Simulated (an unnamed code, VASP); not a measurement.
**Cross-check of Li31O17 (O_Li) between VASP and the unnamed code**

One calculation is typed for both programs; each brings its own data sets. How far apart do they land? The cell is taken from a series of runs on this material, whose earlier steps may have relaxed, scaled, displaced or heated it; both programs get it as it stands.

Program: the unnamed code. Level of theory: plane waves, with VASP 6.6.1 beside it; PBE0. Results are calculated unless marked as measured.

## (1) Set-up

The cell holds 48 atoms: 31 Li and 17 O. Cell: a = 7.933 Å, b = 7.933 Å, c = 7.933 Å, α = 109.5°, β = 109.5°, γ = 109.5°. It derives from Li2O (Li2O (Fm-3m)). Nearest the centre at fractional (0.250, 0.500, 0.500): O32 at 0.38 Å, Li21 at 1.85 Å, Li27 at 1.85 Å, Li26 at 1.85 Å, Li18 at 2.05 Å, Li23 at 2.06 Å, Li17 at 2.06 Å, O39 at 2.36 Å. The cell carries charge −2.

As a file:

```xyz
48
Lattice="-4.5800 4.5800 4.5800 4.5800 -4.5800 4.5800 4.5800 4.5800 -4.5800" Properties=species:S:1:pos:R:3 pbc="T T T"
Li    5.6715   -3.2973    3.4216
Li    5.6717    3.4276   -3.3030
Li    1.1617    5.6373    3.4167
Li    1.1621    3.4220    5.6328
Li   -1.0981    1.1612    1.1552
Li    3.3014    3.4927   -1.1570
Li    3.3020   -1.1526    3.4869
Li    1.1565    5.8625   -1.0927
Li    1.1116    3.4730    1.0387
Li    1.1110    1.0442    3.4667
Li    1.1557   -1.0871    5.8574
Li    3.4236    1.1612    5.6773
Li   -1.0541    3.4221    3.4164
Li    3.4232    5.6815    1.1554
Li    3.5398    3.4733    3.4670
Li    7.9989   -1.1290    1.1490
Li    3.4030    1.1807   -0.9116
Li    3.4038   -0.9065    1.1751
Li    7.9990    1.1546   -1.1346
Li    5.5885   -1.0045    3.3263
Li    1.5848    1.0956    1.0893
Li    5.5887    3.3315   -1.0099
Li    5.4906    1.1807    1.1759
Li   -1.1503    3.4508    1.1598
Li   -1.1503    1.1654    3.4450
Li    3.4891    2.9968    1.0896
Li    3.4884    1.0952    2.9959
Li   -3.3276    3.5754    3.5702
Li    1.1334    5.7344    1.1598
Li    1.3007    3.2834    3.2779
Li    1.1336    1.1654    5.7286
O     3.6575    0.9280    0.9219
O     0.0282    0.0492    0.0435
O     4.5284    2.2667   -2.2642
O     0.2680    4.3146    4.3104
O     4.5284   -2.2592    2.2610
O     6.8432    0.0559    2.2615
O     2.0569    2.5268   -0.1891
O     2.0572   -0.1839    2.5217
O     6.8431    2.2667    0.0504
O     4.5351    0.0493    4.5505
O     0.0116    2.2755    2.2699
O     4.5350    4.5558    0.0437
O     4.7677    2.5271    2.5220
O    -2.2628    4.6359    2.3155
O    -2.2623    2.3208    4.6303
O     2.3084    4.5732    2.2703
O     2.3087    2.2756    4.5671
```

## (2) the unnamed code: single point, PBE0

The unnamed code runs on its default PAW (the set named soft_2) files.

With cell and atoms fixed, the geometry can't cause a difference; cores, projectors, grids and the points listed under the comparison can.

File input.yaml:

```yaml
crystal:
  checkpoint: "../qm2_M1.relax.run"
  host: checkpoint
total_charge: -2
basis:
  ecutwfc: 420
  xc_grid: 2
hamiltonian:
  xc: pbe0
kpoints:
  mp_grid: { grid: [1, 1, 1] }
magnetization:
  spin_polarized: true
  initial_magnetization: 1
  spin_locking: { lock_magnetization: hard }
scf:
  occupations: { method: fermi_dirac, width: 0.01 }
  max_iter: 80
output:
  forces: true
  charged_corrections:
    epsilon: 2.94
    static_epsilon: 7.46
    defect_position: [0.25, 0.5, 0.5]
  eigenvalues: true
  eigenstates: { localisation: true }
  populations: true
  efg: {}
  write_density: true
  write_potential: true
  volumetric_format: npy
checkpoint:
  read: "../qm2_M1.relax.run"
  write: "../qm2_M1.hyb.run"
  compress: false
  write_wavefunctions: false
  write_every: 100000
```

Command:

```
dft run input.yaml --threads 4 --pin off --max-ram 9420MiB --backend cpu --events-out ev --progress --plain --runs-dir out
```

Numbers of over 12 decimals in the logs are rounded to 6 here.

What it wrote:

```text
Warning: checkpoint.read: hamiltonian.xc differs: saved pbesol, current pbe0; the SCF iterates under this deck's functional from the saved state
crystal.checkpoint: the structure is that of <dir>, a `relax` run, at its step 8: its result, under pbesol at a charge of -2 e; 48 atoms read, 0 with a starting moment; this deck's functional is pbe0; crystal.structure_sha256 for this input is
Engine: dft, x86_64-unknown-linux-gnu
Pseudopotentials: kind: paw
Pseudopotential: Li, paw, valence charge 3, recommended cutoff 420 eV (normal), Li.paw
Pseudopotential: O, paw, valence charge 6, recommended cutoff 420 eV (normal), O.paw
Functional definition: PBE0
  parameter a = 0.25
  parameter kappa = 0.804
  parameter beta = 0.066725
  exchange = (1 - a)*pbe_x(kappa = kappa, mu = beta*pi^2/3) + a*exact_x
  correlation = pbe_c(beta = beta)
Crystal: 48 atoms, lattice volume = 384.279 Å³
Basis set: ecut = 420 eV, 7635 PW (Γ), exchange–correlation on 108×108×108 points (8 copies of the dense FFT grid, shifted against one another)
Bands: 147, of which v1, the nominal top of the filled ones, is band 99 counted from 1 (98 counted from 0)
Symmetry: 1 space group operations
Space group: P1 (ITA 1), of the structure as read, at distance tolerance 7.3e-5 Å
Magnetic group: BNS 1.1 (UNI 1), of the structure as read, at distance tolerance 7.3e-5 Å
k-points: 1
Non-local potential: Li, projectors of the file, l = 0: 3, l = 1: 2, l = 2: 1
Non-local potential: O, projectors of the file, l = 0: 2, l = 1: 2, l = 2: 1
PAW form: soft (Blöchl's): semilocal exchange-correlation on the pseudo side does not see the compensation charge
PAW frozen core: O, regenerated for the run's functional, and the local potential with it (the file was generated under x = pbe(κ = 0.804, μ = 0.219515), c = pbe(β = 0.066725))
PAW one-centre angular grid: Li, 110 points (default); XC on 64 Gauss nodes
PAW one-centre angular grid: O, 110 points (default); XC on 64 Gauss nodes
Initial density: read from a saved state, or passed on in memory by an earlier SCF of this step, an earlier step, the calling program or the single point that the run made first
Starting moments: Σ|m| = 1 μB on 48 of 48 sites; this step starts from the density that it was given
Initial wavefunctions: pseudopotential atomic-orbital guess
Functional: x = pbe(κ = 0.804, μ = 0.219515), c = pbe(β = 0.066725), warm-up for x = 0.75 pbe(κ = 0.804, μ = 0.219515) + 0.25 exact, c = pbe(β = 0.066725)
iter 1 solved again at ethr=2.75e-4 eV; its pass at ethr=1.00e-1 eV (dr2=5.42e-1 eV) is discarded
SCF iter   1: F=—  HF=-16024.416902 eV  |F-HF|=—  |Δ(HF+E_count)|=         —  Δρ=6.59e-3 (↑6.56e-3 ↓6.59e-3)  dr2=5.46e-1  dr2_m=3.72e-4  M=1.000 μB ∫|m|=1.117 μB  β_m=0.30  ethr=2.75e-4  ⟨swp⟩=10.0  Hψ=1876  notcnv=0
preconditioner: auto → none  [insulator: Δε(μ)=1.598 eV  Ē_g=15.302 eV  σ=0.010 eV  W_gap=1.00  n_scr=86 (ndim 8)  ℏωp=22.0 eV  f_vac=0.000  D(μ)=0.00/eV (n_scr^D=0)]
iter 2 solved again at ethr=3.73e-6 eV; its pass at ethr=2.75e-4 eV (dr2=7.34e-3 eV) is discarded
SCF iter   2: F=—  HF=-16024.265050 eV  |F-HF|=—  |Δ(HF+E_count)|=   1.52e-1  Δρ=1.03e-3 (↑9.60e-4 ↓1.03e-3)  dr2=6.96e-3  dr2_m=1.24e-4  M=1.000 μB ∫|m|=1.118 μB  β_m=0.32  ethr=3.73e-6  ⟨swp⟩=9.0  Hψ=1524  notcnv=0
SCF iter   3: F=—  HF=-16024.256717 eV  |F-HF|=—  |Δ(HF+E_count)|=   8.33e-3  Δρ=5.90e-4 (↑5.76e-4 ↓5.90e-4)  dr2=2.03e-3  dr2_m=4.05e-5  M=1.000 μB ∫|m|=1.118 μB  β_m=0.51  ethr=3.53e-6  ⟨swp⟩=3.0  Hψ=649  notcnv=0
SCF iter   4: F=—  HF=-16024.253797 eV  |F-HF|=—  |Δ(HF+E_count)|=   2.92e-3  Δρ=8.00e-4 (↑3.74e-4 ↓8.00e-4)  dr2=5.59e-3  dr2_m=2.29e-4  M=1.000 μB ∫|m|=1.117 μB  β_m=0.37  ethr=1.03e-6  ⟨swp⟩=5.0  Hψ=865  notcnv=0
SCF iter   5: F=-16024.252822 eV  HF=-16024.252819 eV  |F-HF|=3.01e-6  |Δ(HF+E_count)|=   9.78e-4  Δρ=5.89e-5 (↑5.89e-5 ↓5.34e-5)  dr2=1.98e-5  dr2_m=3.53e-6  M=1.000 μB ∫|m|=1.116 μB  ethr=1.03e-6  ⟨swp⟩=5.0  Hψ=615  notcnv=0
SCF 1 stopped early in 5 iterations: F = -16024.252822 eV  dr2 = 1.98e-5
  greatest PAW one-centre occupation: 1.000 electrons in one spin orbital (limit 2), on the Li atom at site 30 (counted from 0), in its partial waves of l = 0
Initial density: handed on by an earlier stage of this run
Initial wavefunctions: those handed on with the density
Functional: x = 0.75 pbe(κ = 0.804, μ = 0.219515) + 0.25 exact, c = pbe(β = 0.066725)
Exchange kernel: α = 0.2500, full range, Wigner–Seitz truncation, v(0) = 1832.7132 eV·Å³, q-mesh 1×1×1, nearest image of the exchange supercell L = 7.93 Å, pair-density grid 32×32×32, without the augmentation charges, whose exchange is taken in its separable form (sized by the pseudopotential files, 45×45×45 at the most)
Frozen-core exchange: fock
[...]
atom  31  Li V_zz =    +0.087228   η = 0.0024   by run symmetry: allowed
            electrostatic potential = -168.111824 V   contact ρ = 94.430539 e/Å³   contact ρ_s (e/Å³): all electrons +0.077635, valence +0.078966
  atom  32  Li V_zz =    -0.042849   η = 0.3197   by run symmetry: allowed
            electrostatic potential = -166.997807 V   contact ρ = 94.270465 e/Å³   contact ρ_s (e/Å³): all electrons -0.000079, valence -0.000082
  atom  33  O  V_zz =    -1.962815   η = 0.0966   by run symmetry: allowed
            electrostatic potential = -619.439944 V   contact ρ = 2151.027919 e/Å³   contact ρ_s (e/Å³): all electrons +0.005186, valence +0.006144
  atom  34  O  V_zz =    -1.678584   η = 0.0459   by run symmetry: allowed
            electrostatic potential = -619.404385 V   contact ρ = 2151.043750 e/Å³   contact ρ_s (e/Å³): all electrons -0.002723, valence -0.003598
  atom  35  O  V_zz =    +6.953529   η = 0.0006   by run symmetry: allowed
            electrostatic potential = -619.687440 V   contact ρ = 2153.094193 e/Å³   contact ρ_s (e/Å³): all electrons +1.276983, valence +1.816873
  atom  36  O  V_zz =    -1.678073   η = 0.0464   by run symmetry: allowed
            electrostatic potential = -619.404320 V   contact ρ = 2151.042535 e/Å³   contact ρ_s (e/Å³): all electrons -0.002705, valence -0.003575
  atom  37  O  V_zz =    -1.674716   η = 0.0460   by run symmetry: allowed
            electrostatic potential = -619.403593 V   contact ρ = 2151.043397 e/Å³   contact ρ_s (e/Å³): all electrons -0.002721, valence -0.003594
  atom  38  O  V_zz =    -2.257921   η = 0.1646   by run symmetry: allowed
            electrostatic potential = -620.341310 V   contact ρ = 2151.042105 e/Å³   contact ρ_s (e/Å³): all electrons +0.038898, valence +0.063467
  atom  39  O  V_zz =    -2.261994   η = 0.1615   by run symmetry: allowed
            electrostatic potential = -620.343609 V   contact ρ = 2151.044455 e/Å³   contact ρ_s (e/Å³): all electrons +0.038646, valence +0.063141
  atom  40  O  V_zz =    -1.679385   η = 0.0451   by run symmetry: allowed
            electrostatic potential = -619.405067 V   contact ρ = 2151.044415 e/Å³   contact ρ_s (e/Å³): all electrons -0.002745, valence -0.003620
  atom  41  O  V_zz =    -1.958150   η = 0.0970   by run symmetry: allowed
            electrostatic potential = -619.438505 V   contact ρ = 2151.026857 e/Å³   contact ρ_s (e/Å³): all electrons +0.005187, valence +0.006134
  atom  42  O  V_zz =    -2.016499   η = 0.1719   by run symmetry: allowed
            electrostatic potential = -619.524331 V   contact ρ = 2151.140922 e/Å³   contact ρ_s (e/Å³): all electrons +0.005471, valence +0.012020
  atom  43  O  V_zz =    -1.962251   η = 0.0994   by run symmetry: allowed
            electrostatic potential = -619.440910 V   contact ρ = 2151.028048 e/Å³   contact ρ_s (e/Å³): all electrons +0.005212, valence +0.006160
  atom  44  O  V_zz =    -2.260105   η = 0.1636   by run symmetry: allowed
            electrostatic potential = -620.342939 V   contact ρ = 2151.044204 e/Å³   contact ρ_s (e/Å³): all electrons +0.039426, valence +0.064188
  atom  45  O  V_zz =    -1.675113   η = 0.0458   by run symmetry: allowed
            electrostatic potential = -619.403596 V   contact ρ = 2151.043396 e/Å³   contact ρ_s (e/Å³): all electrons -0.002707, valence -0.003580
  atom  46  O  V_zz =    -1.678815   η = 0.0451   by run symmetry: allowed
            electrostatic potential = -619.404919 V   contact ρ = 2151.043516 e/Å³   contact ρ_s (e/Å³): all electrons -0.002719, valence -0.003590
  atom  47  O  V_zz =    -2.015560   η = 0.1681   by run symmetry: allowed
            electrostatic potential = -619.525534 V   contact ρ = 2151.140705 e/Å³   contact ρ_s (e/Å³): all electrons +0.005328, valence +0.011795
  atom  48  O  V_zz =    -2.014627   η = 0.1721   by run symmetry: allowed
            electrostatic potential = -619.524410 V   contact ρ = 2151.141291 e/Å³   contact ρ_s (e/Å³): all electrons +0.005469, valence +0.011996
--- Charged-cell corrections in eV (Makov–Payne, q = -2.000 e, ε = 2.940 of the electrons, 7.460 with the ions) ---
  F (periodic)     = -16025.980672  (uncorrected; the corrections below are reported, never added to it)
  E_corr1          = +3.891814  (monopole, q²α_M/2εL)
  F Makov-Payne    = n/a  (the rows are of the electrons' constant alone; dft place-levels tells what screens the charge)
  no potential alignment in this run, which stands beside a crystal: run the host's input off dft write-host-input, and read the two finished runs by dft place-levels (neither reads a slab, a wire or a sheet, whose cell leaves a vacuum)
--- Band table (eV) ---
  k-point 0 ↑: bands = [... 95 lower, 1.5109, 2.0476, 2.0490, 2.3673, 8.9886, 9.4162, 9.4178, 9.4953, ... 44 higher]
  k-point 0 ↓: bands = [... 95 lower, 1.6870, 2.3049, 2.3067, 6.7338, 9.1576, 9.4316, 9.4334, 9.5047, ... 44 higher]
--- Löwdin populations: 48 sites ---
  site symbol       q [e]    m [muB]
     0     Li      2.2728    -0.0001
     1     Li      2.2728    -0.0001
     2     Li      2.2693    -0.0020
     3     Li      2.2692    -0.0020
     4     Li      2.2764    -0.0001
     5     Li      2.2728    -0.0001
     6      O      6.9626     0.6264
     7     Li      2.2728    -0.0001
     8     Li      2.2728    -0.0001
     9     Li      2.2732    -0.0003
    10     Li      2.2732    -0.0003
    11     Li      2.2728    -0.0001
    12     Li      2.2764    -0.0001
    13     Li      2.2692    -0.0020
    14     Li      2.2764    -0.0001
    15     Li      2.2732    -0.0003
    16     Li      2.2757    -0.0001
    17     Li      2.2666    -0.0055
    18     Li      2.2666    -0.0055
    19     Li      2.2756    -0.0001
    20     Li      2.2706     0.0000
    21     Li      2.2711    -0.0020
    22     Li      2.2706     0.0000
    23     Li      2.2666    -0.0055
[...]
40      O      7.3214     0.0003
    41      O      7.3182     0.0039
    42      O      7.3213     0.0003
    43      O      7.3533     0.0151
    44      O      7.3198    -0.0005
    45      O      7.3198    -0.0005
    46      O      7.3183     0.0039
    47      O      7.3182     0.0039
  spilling = 0.012941 (of n_electrons = 197.000000)
```

Elapsed: 61 s, on 4 threads of Intel Xeon Platinum 8259CL at 2.50GHz (Skylake/Cascade Lake), shared host; peak memory 1.1 GiB.

In the SCF lines HF is the Harris–Foulkes energy and dr2 the Hartree energy of the density residual, in eV; the loop may stop once dr2 is under the threshold and the program's other checks hold. Hψ counts applications of the Hamiltonian.

[end of part 1 of 2]

[Lines on the potential files, build, host, timing and source positions are cut from VASP's logs without a mark.]

[Logs are printed without paths, hosts, clocks, repeated set-up lines and the standing remarks that a program may print on its own settings, such as how far it seeks lower states.]

[Hosts, paths, dates, database ids (printed as entryN), source tags and the programs' standing remarks are cut or masked in the printed files.]

[VASP runs that did not converge can be left out without a line of their own.]
